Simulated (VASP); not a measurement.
# In2Ni3S2 with r2SCAN: from relaxation to properties

What structure and properties does r2SCAN give In2Ni3S2, and how near are they to the measured ones? The steps: relaxing cell and atoms (r2SCAN), single point with fields (r2SCAN), band structure (r2SCAN), total and projected DOS (r2SCAN), zone-centre phonons (r2SCAN), optical spectrum (r2SCAN), volume scan with r2SCAN, fit for r2SCAN and self-consistent run (r2SCAN), changed input. The start is a computed cell from the Materials Project.

Method: r2SCAN, spin-polarised from a ferromagnetic start; plane waves and PAW (In_d, Ni, S), in VASP 6.6.1.

Experimental background.

“Quantum Linear Magnetoresistance and Fermi Liquid Behavior in Kagome Metal Ni3In2S2” (2024, arxiv:2402.10096) reports for Ni3In2S2, shandite, by X-ray diffraction, refined (Bridgman-type melt-grown crystal, 300 K): lattice constant a (a = b, hexagonal setting) 5.37 Å [room-temperature value]; lattice constant c (c, hexagonal setting) 13.53 Å [room-temperature value].

## (1) Starting point

Before any relaxation, the start is as follows. It takes space group R-3m (No. 166, trigonal). Conventional cell: a = 5.378 Å, b = 5.378 Å, c = 13.482 Å, α = 90.00°, β = 90.00°, γ = 120.00°. In has 6 Ni at 2.69 Å and 2 S at 3.01 Å nearest. Nearest to In lie 6 Ni at 2.73 Å and 6 S at 3.20 Å. Nearest to Ni lie 2 S at 2.15 Å. Nearest to S lie 3 Ni at 2.15 Å and 4 In at 3.01 to 3.20 Å. Farther neighbours and most contacts between anions are not listed.

Structure file:

```xyz
7
Lattice="2.6888 1.5524 4.4940 -2.6888 1.5524 4.4940 0.0000 -3.1048 4.4940" Properties=species:S:1:pos:R:3 pbc="T T T"
In    0.0000    0.0000    6.7411
In    0.0000    0.0000    0.0000
Ni    1.3444    0.7762    2.2470
Ni   -1.3444    0.7762    2.2470
Ni    0.0000   -1.5524    2.2470
S     0.0000    0.0000    9.7487
S     0.0000    0.0000    3.7335
```

## (2) Relaxing cell and atoms (r2SCAN)

The start need not lie at this functional's minimum. ISIF = 3 frees volume, shape and positions, and EDIFFG sets the threshold on forces and stress at which the search stops. r2SCAN adds the kinetic-energy density, costs more than a GGA and is run with LASPH.

The input, INCAR:

```
SYSTEM = In2Ni3S2
PREC = Accurate
ENCUT = 400
EDIFF = 1E-06
NELM = 100
ISMEAR = 0
SIGMA = 0.05
LREAL = .FALSE.
ALGO = Normal
METAGGA = R2SCAN
LASPH = .TRUE.
NBANDS = 47
ISPIN = 2
MAGMOM = 0 0 1 1 1 0 0
LMAXMIX = 4
LORBIT = 11
LWAVE = .FALSE.
LCHARG = .FALSE.
KPAR = 4
IBRION = 2
NSW = 60
ISIF = 3
EDIFFG = -0.01
```

The input, POSCAR:

```
In2Ni3S2
1.0
    2.6888421947      1.5524037649      4.4940345138
   -2.6888421947      1.5524037649      4.4940345138
    0.0000000000     -3.1048075299      4.4940345138
In Ni S
2 3 2
Direct
    0.5000000000      0.5000000000      0.5000000000
    0.0000000000      0.0000000000      0.0000000000
    0.5000000000      0.0000000000      0.0000000000
    0.0000000000      0.5000000000      0.0000000000
    0.0000000000      0.0000000000      0.5000000000
    0.7230808100      0.7230808100      0.7230808100
    0.2769191900      0.2769191900      0.2769191900
```

The input, KPOINTS:

```
Automatic mesh
0
Gamma
5 5 5
0 0 0
```

PAW data sets: In_d, Ni and S (PBE family, release 64).

Launch:

```sh
$ mpirun -np 4 vasp_std
```

Output:

```text
[banner, memory and clock lines left out]
running    4 mpi-ranks, on    1 nodes
 distrk:  each k-point on    1 cores,    4 groups
 distr:  one band on    1 cores,    1 groups

 POSCAR found type information on POSCAR InNiS
 POSCAR found :  3 types and       7 ions
|                                                                             |
|               ----> ADVICE to this user running VASP <----                  |
|                                                                             |
|     You enforced a specific xc type in the INCAR file but a different       |
|     [... a line on the potential file left out ...]
|     I HOPE YOU KNOW WHAT YOU ARE DOING!                                     |
|                                                                             |

 LDA part: xc-table for (None), standard interpolation
 POSCAR, INCAR and KPOINTS ok, starting setup
 FFT: planning ... GRIDC
 FFT: planning ... GRID_SOFT
 FFT: planning ... GRID
 WAVECAR not read
 entering main loop
       N       E                     dE             d eps       ncg     rms          rms(c)
DAV:   1     0.531240532061E+03    0.53124E+03   -0.25683E+04  3580   0.164E+03
DAV:   2    -0.316523222703E+02   -0.56289E+03   -0.53650E+03  3572   0.421E+02
DAV:   3    -0.110141586375E+03   -0.78489E+02   -0.75568E+02  3901   0.174E+02
DAV:   4    -0.114602911694E+03   -0.44613E+01   -0.44202E+01  4263   0.415E+01
DAV:   5    -0.114815682182E+03   -0.21277E+00   -0.21268E+00  5449   0.856E+00    0.243E+01
DAV:   6    -0.109554336955E+03    0.52613E+01   -0.58035E+01  4220   0.106E+02    0.317E+01
DAV:   7    -0.100312215587E+03    0.92421E+01   -0.17736E+01  4495   0.701E+01    0.984E+00
DAV:   8    -0.100522112080E+03   -0.20990E+00   -0.40755E+00  5047   0.212E+01    0.539E+00
DAV:   9    -0.100461410412E+03    0.60702E-01   -0.84985E-01  4461   0.851E+00    0.197E+00
DAV:  10    -0.100464776872E+03   -0.33665E-02   -0.72169E-02  5075   0.245E+00    0.126E+00
DAV:  11    -0.100467042071E+03   -0.22652E-02   -0.17003E-02  4702   0.742E-01    0.876E-01
DAV:  12    -0.100467848258E+03   -0.80619E-03   -0.62547E-03  5458   0.838E-01    0.294E-01
DAV:  13    -0.100468089623E+03   -0.24137E-03   -0.14908E-03  4047   0.270E-01    0.113E-01
DAV:  14    -0.100468116854E+03   -0.27231E-04   -0.97190E-05  4960   0.821E-02    0.739E-02
DAV:  15    -0.100468137144E+03   -0.20290E-04   -0.41373E-05  4613   0.458E-02    0.321E-02
DAV:  16    -0.100468138781E+03   -0.16377E-05   -0.11266E-05  4649   0.274E-02    0.187E-02
DAV:  17    -0.100468138751E+03    0.30199E-07   -0.20835E-06  2964   0.116E-02
   1 F= -.10046814E+03 E0= -.10046621E+03  d E =-.100468E+03  mag=    -0.0208
 curvature:   0.00 expect dE= 0.000E+00 dE for cont linesearch  0.000E+00
 trial: gam= 0.00000 g(F)=  0.757E-04 g(S)=  0.604E-03 ort = 0.000E+00 (trialstep = 0.100E+01)
 search vector abs. value=  0.680E-03
 bond charge predicted
       N       E                     dE             d eps       ncg     rms          rms(c)
DAV:   1    -0.100472008509E+03   -0.38697E-02   -0.88502E-02  4293   0.262E+00    0.508E-01
DAV:   2    -0.100473122800E+03   -0.11143E-02   -0.31823E-02  4475   0.241E+00    0.557E-01
DAV:   3    -0.100468837456E+03    0.42853E-02   -0.12908E-02  4299   0.164E+00    0.161E-01
DAV:   4    -0.100468542149E+03    0.29531E-03   -0.11788E-03  4609   0.340E-01    0.727E-02
DAV:   5    -0.100468527764E+03    0.14385E-04   -0.18115E-04  4816   0.163E-01    0.224E-02
DAV:   6    -0.100468528871E+03   -0.11065E-05   -0.50070E-05  4372   0.685E-02    0.153E-02
DAV:   7    -0.100468528341E+03    0.52954E-06   -0.54730E-06  4206   0.196E-02
   2 F= -.10046853E+03 E0= -.10046670E+03  d E =-.389590E-03  mag=    -0.0237
[...]
3 F= -.10046854E+03 E0= -.10046673E+03  d E =-.404718E-03  mag=    -0.0243
[...]
4 F= -.10046873E+03 E0= -.10046696E+03  d E =-.184502E-03  mag=    -0.0210
 trial-energy change:   -0.000185  1 .order   -0.000213   -0.000337   -0.000089
 step:   0.6271(harm=  0.6271)  dis= 0.00044  next Energy=  -100.468773 (dE=-0.229E-03)
 bond charge predicted
       N       E                     dE             d eps       ncg     rms          rms(c)
DAV:   1    -0.100468917060E+03   -0.18993E-03   -0.46194E-03  4329   0.529E-01    0.105E-01
DAV:   2    -0.100468977103E+03   -0.60042E-04   -0.14986E-03  4480   0.558E-01    0.127E-01
DAV:   3    -0.100468769975E+03    0.20713E-03   -0.59908E-04  4204   0.352E-01    0.358E-02
DAV:   4    -0.100468749501E+03    0.20474E-04   -0.46499E-05  4738   0.805E-02    0.117E-02
DAV:   5    -0.100468748648E+03    0.85310E-06   -0.11535E-05  4631   0.326E-02    0.592E-03
DAV:   6    -0.100468748743E+03   -0.94567E-07   -0.15774E-06  2475   0.124E-02
   5 F= -.10046875E+03 E0= -.10046700E+03  d E =-.205273E-03  mag=    -0.0177
 curvature:  -0.66 expect dE=-0.348E-04 dE for cont linesearch -0.377E-05
 trial: gam=-0.16004 g(F)=  0.784E-07 g(S)=  0.528E-04 ort = 0.937E-04 (trialstep = 0.494E+00)
 search vector abs. value=  0.622E-04
 reached required accuracy - stopping structural energy minimisation
```

The job ended after 3.2 min (4 MPI ranks of Intel Xeon 6975P-C (Granite Rapids), shared host; peak memory 1.3 GiB).

Lines that name or quote the potential files are left out of all logs, and their timing lines are given in words.

Parts of OUTCAR (step 2):

```text
ion  position               nearest neighbor table
   1  0.500  0.500  0.500-   5 2.69   5 2.69   3 2.69   3 2.69   4 2.69   4 2.69   6 3.01   7 3.01
                             2 3.83   2 3.83   2 3.83   2 3.83   2 3.83   2 3.83
   2  0.000  0.000  0.000-   3 2.73   4 2.73   4 2.73   3 2.73   5 2.73   5 2.73   6 3.20   7 3.20
                             6 3.20   7 3.20   6 3.20   7 3.20   1 3.83   1 3.83   1 3.83   1 3.83
   3  0.500  0.000  0.000-   6 2.15   7 2.15   4 2.69   4 2.69   1 2.69   1 2.69   5 2.69   5 2.69
                             2 2.73   2 2.73
   4  0.000  0.500  0.000-   6 2.15   7 2.15   3 2.69   3 2.69   1 2.69   5 2.69   1 2.69   5 2.69
                             2 2.73   2 2.73
   5  0.000  0.000  0.500-   6 2.15   7 2.15   1 2.69   1 2.69   3 2.69   4 2.69   4 2.69   3 2.69
                             2 2.73   2 2.73
   6  0.723  0.723  0.723-   5 2.15   4 2.15   3 2.15   1 3.01   2 3.20   2 3.20   2 3.20
   7  0.277  0.277  0.277-   5 2.15   4 2.15   3 2.15   1 3.01   2 3.20   2 3.20   2 3.20

  LATTYP: Found a trigonal (rhomboedric) cell.
 ALAT       =     5.4622500866
 COS(alpha) =     0.5153619991

 Subroutine GETGRP returns: Found 12 space group operations
 (whereof 12 operations were pure point group operations)

The static configuration has the point symmetry D_3d.

 Found     19 irreducible k-points:

   k-points           NKPTS =     19   k-points in BZ     NKDIM =     19   number of bands    NBANDS=     47

   dimension x,y,z NGX =    36 NGY =   36 NGZ =   36
   dimension x,y,z NGXF=    72 NGYF=   72 NGZF=   72

   ENCUT  =  400.0 eV  29.40 Ry    5.42 a.u.   8.91  8.91  8.91*2*pi/ulx,y,z

   NELECT =      68.0000    total number of electrons

 k-points in reciprocal lattice and weights: Automatic mesh
   0.00000000  0.00000000  0.00000000       0.008
   0.20000000  0.00000000  0.00000000       0.048
   0.40000000  0.00000000  0.00000000       0.048
   0.20000000  0.20000000  0.00000000       0.048
   0.40000000  0.20000000  0.00000000       0.096
  -0.40000000  0.20000000 -0.00000000       0.096
  -0.20000000  0.20000000  0.00000000       0.048
   0.40000000  0.40000000  0.00000000       0.048
  -0.40000000  0.40000000  0.00000000       0.048
[...]
0.40000000  0.40000000  0.40000000       0.016
  -0.40000000  0.40000000  0.40000000       0.048

 average (electrostatic) potential at core
       1 -98.3506       2 -98.4813       3 -88.2198       4 -88.2198       5 -88.2198
       6 -86.9088       7 -86.9088

 E-fermi :   8.5675

 spin component 1
 k-point     1 :       0.0000    0.0000    0.0000
  band No.  band energies     occupation
    ...
     32       7.1424      1.00000
     33       7.1424      1.00000
     34       7.7518      1.00000
     35       8.1867      1.00000
     36       8.1867      1.00000
     37       9.1494      0.00000
     38       9.1851      0.00000
     39      12.6124      0.00000
     40      12.6124      0.00000
     41      13.7244      0.00000
    ...

 k-point     2 :       0.2000    0.0000    0.0000
  band No.  band energies     occupation
    ...
     31       6.9584      1.00000
     32       7.2255      1.00000
     33       7.5457      1.00000
     34       8.0224      1.00000
     35       8.5380      0.79846
     36       8.6960      0.00014
     37       9.5266      0.00000
     38      10.4789      0.00000
     39      12.5191      0.00000
     40      12.7230      0.00000
    ...

 k-point     3 :       0.4000    0.0000    0.0000
  band No.  band energies     occupation
    ...
     30       6.8737      1.00000
     31       7.1037      1.00000
     32       7.1084      1.00000
     33       8.1524      1.00000
     34       8.2149      1.00000
     35       9.0328      0.00000
     36       9.7823      0.00000
     37      10.0536      0.00000
     38      11.8715      0.00000
     39      11.9124      0.00000
    ...

 k-point     4 :       0.2000    0.2000    0.0000
  band No.  band energies     occupation
    ...
     30       6.9387      1.00000
     31       7.1477      1.00000
     32       7.1927      1.00000
     33       7.3773      1.00000
     34       7.8314      1.00000
     35       8.8341      0.00000
     36       9.2974      0.00000
     37       9.7195      0.00000
     38      10.5357      0.00000
     39      11.9493      0.00000
    ...

 k-point     5 :       0.4000    0.2000    0.0000
  band No.  band energies     occupation
    ...
     30       6.9943      1.00000
     31       7.0351      1.00000
     32       7.2634      1.00000
     33       7.5647      1.00000
     34       8.1152      1.00000
     35       9.0576      0.00000
     36      10.2582      0.00000
     37      10.4082      0.00000
     38      11.0985      0.00000
     39      12.1644      0.00000
    ...

 k-point     6 :      -0.4000    0.2000   -0.0000
  band No.  band energies     occupation
    ...
     29       6.8087      1.00000
     30       6.8778      1.00000
     31       7.1582      1.00000
     32       7.1624      1.00000
     33       7.6044      1.00000
     34       8.6091      0.11959
     35       8.9834      0.00000
     36       9.8753      0.00000
     37      10.8473      0.00000
     38      11.3765      0.00000
    ...

  Total        0.0487956      0.0487956      0.0538605      0.0000000     -0.0000000      0.0000000
  in kB        0.6952553      0.6952553      0.7674222      0.0000000     -0.0000000      0.0000000
  external PRESSURE =       0.7193110 kB  Pullay stress =       0.0000000 kB

  energy-cutoff  :      400.00
  volume of cell :      112.45
      direct lattice vectors                 reciprocal lattice vectors
     2.683450359  1.549290787  4.507847473     0.186327278  0.107576104  0.073945122
    -2.683450359  1.549290787  4.507847473    -0.186327278  0.107576104  0.073945122
    -0.000000000 -3.098581574  4.507847473     0.000000000 -0.215152208  0.073945122

 POSITION                                       TOTAL-FORCE (eV/Angst)
 -----------------------------------------------------------------------------------
     -0.00000     -0.00000      6.76177        -0.000000      0.000000      0.000000
     -0.00000     -0.00000      0.00000        -0.000000      0.000000      0.000000
      1.34173      0.77465      2.25392        -0.000000      0.000000      0.000000
     -1.34173      0.77465      2.25392         0.000000      0.000000      0.000000
     -0.00000     -1.54929      2.25392         0.000000      0.000000      0.000000
     -0.00000     -0.00000      9.78070        -0.000000     -0.000000      0.000901
     -0.00000     -0.00000      3.74284         0.000000      0.000000     -0.000901
 -----------------------------------------------------------------------------------
    total drift:                               -0.000000      0.000000      0.000000

  FREE ENERGIE OF THE ION-ELECTRON SYSTEM (eV)
  ---------------------------------------------------
  free  energy   TOTEN  =      -100.4687487426 eV

  energy  without entropy=     -100.4652450323  energy(sigma->0) =     -100.46699689

 reached required accuracy - stopping structural energy minimisation

 total charge
# of ion       s       p       d       tot
------------------------------------------
    1        0.922   0.624   9.885  11.431
    2        0.900   0.581   9.885  11.366
    3        0.456   0.564   8.484   9.503
    4        0.456   0.564   8.484   9.503
    5        0.456   0.564   8.484   9.503
    6        1.331   2.382   0.000   3.713
    7        1.331   2.382   0.000   3.713
--------------------------------------------------
tot          5.851   7.659  45.221  58.732

 magnetization (x)
# of ion       s       p       d       tot
------------------------------------------
    1       -0.002   0.001   0.000  -0.001
    2        0.000   0.000   0.000   0.000
    3       -0.000   0.000  -0.005  -0.005
    4       -0.000   0.000  -0.005  -0.005
    5       -0.000   0.000  -0.005  -0.005
    6       -0.000  -0.001   0.000  -0.001
    7       -0.000  -0.001   0.000  -0.001
--------------------------------------------------
tot         -0.002   0.000  -0.016  -0.018

[... 6 further parts left out ...]
```

CONTCAR:

```
In2Ni3S2
   1.00000000000000
     2.6834503589920065    1.5492907871024388    4.5078474732493525
    -2.6834503589920065    1.5492907871024388    4.5078474732493525
    -0.0000000000000000   -3.0985815743049843    4.5078474732494591
  In              Ni              S
     2     3     2
Direct
     0.5000000000000000    0.5000000000000000    0.5000000000000000
     0.0000000000000000    0.0000000000000000    0.0000000000000000
     0.5000000000000000    0.0000000000000000    0.0000000000000000
     0.0000000000000000    0.5000000000000000    0.0000000000000000
     0.0000000000000000    0.0000000000000000    0.5000000000000000
     0.7232349648382249    0.7232349648382249    0.7232349648382249
     0.2767650351617751    0.2767650351617751    0.2767650351617751
```

The moments of the start collapse, so the state is non-magnetic; other starts or orders were not tried. The k-mesh is coarse for a metal. The PAW data sets were made with PBE, which is usual practice but a small mismatch for other functionals. The run keeps the 12 symmetry operations of its start, so it cannot find a distortion of lower symmetry.

Relaxation path:

| step | energy less that of the first step (eV) | largest force (eV/Å) | pressure (GPa) | volume (Å³) |
| --- | --- | --- | --- | --- |
| 1 | 0.0000 | 0.0280 | -0.11 | 112.55 |
| 2 | -0.0004 | 0.0077 | 0.15 | 112.37 |
| 3 | -0.0004 | 0.0159 | 0.23 | 112.34 |
| 4 | -0.0006 | 0.0040 | 0.07 | 112.42 |
| 5 | -0.0006 | 0.0009 | 0.07 | 112.45 |

| conventional cell, symmetrised | before | after | change |
| --- | --- | --- | --- |
| a (Å) | 5.378 | 5.367 | -0.2 % |
| b (Å) | 5.378 | 5.367 | -0.2 % |
| c (Å) | 13.482 | 13.524 | +0.3 % |
| volume (Å³/atom) | 16.08 | 16.06 | -0.1 % |

Final coordinates:

```xyz
7
Lattice="2.6835 1.5493 4.5078 -2.6835 1.5493 4.5078 0.0000 -3.0986 4.5078" Properties=species:S:1:pos:R:3 pbc="T T T"
In    0.0000    0.0000    6.7618
In    0.0000    0.0000    0.0000
Ni    1.3417    0.7746    2.2539
Ni   -1.3417    0.7746    2.2539
Ni    0.0000   -1.5493    2.2539
S     0.0000    0.0000    9.7807
S     0.0000    0.0000    3.7428
```

This step gave:

| Quantity | Value |
| --- | --- |
| electrons | 68 |
| bands | 47 |
| irreducible k-points | 19 |
| symmetry operations | 12 |
| free energy (TOTEN) | -100.4687 eV |
| energy at zero smearing | -100.4670 eV |
| Fermi energy | 8.568 eV |
| pressure | 0.07193 GPa |
| moment of the cell, from the last line of the log | -0.0177 μB |
| metallic | yes |
| SCF cycles over all ionic steps | 42 |

Spin moment in the PAW sphere by atom:

| atom | spin moment in the PAW sphere (μB) |
| --- | --- |
| In1 | -0.0010 |
| In2 | 0.0000 |
| Ni3 | -0.0050 |
| Ni4 | -0.0050 |
| Ni5 | -0.0050 |
| S6 | -0.0010 |
| S7 | -0.0010 |

It ends with a largest force of 0.001 eV/Å and a pressure of 0.07 GPa.

(Continued in part 2 of 8.)

[Lines on the potential files, build, host, timing and source positions are cut from VASP's logs without a mark.]

[Logs are printed without paths, hosts, clocks, repeated set-up lines and the standing remarks that a program may print on its own settings, such as how far it seeks lower states.]

[Hosts, paths, dates, database ids (printed as entryN), source tags and the programs' standing remarks are cut or masked in the printed files.]

[A measured line is paired with the nearest computed mode of its activity, which favours agreement.]

[In band tables of VASP the shares of atoms and orbitals are scaled to a sum of 1 inside the atoms' spheres.]
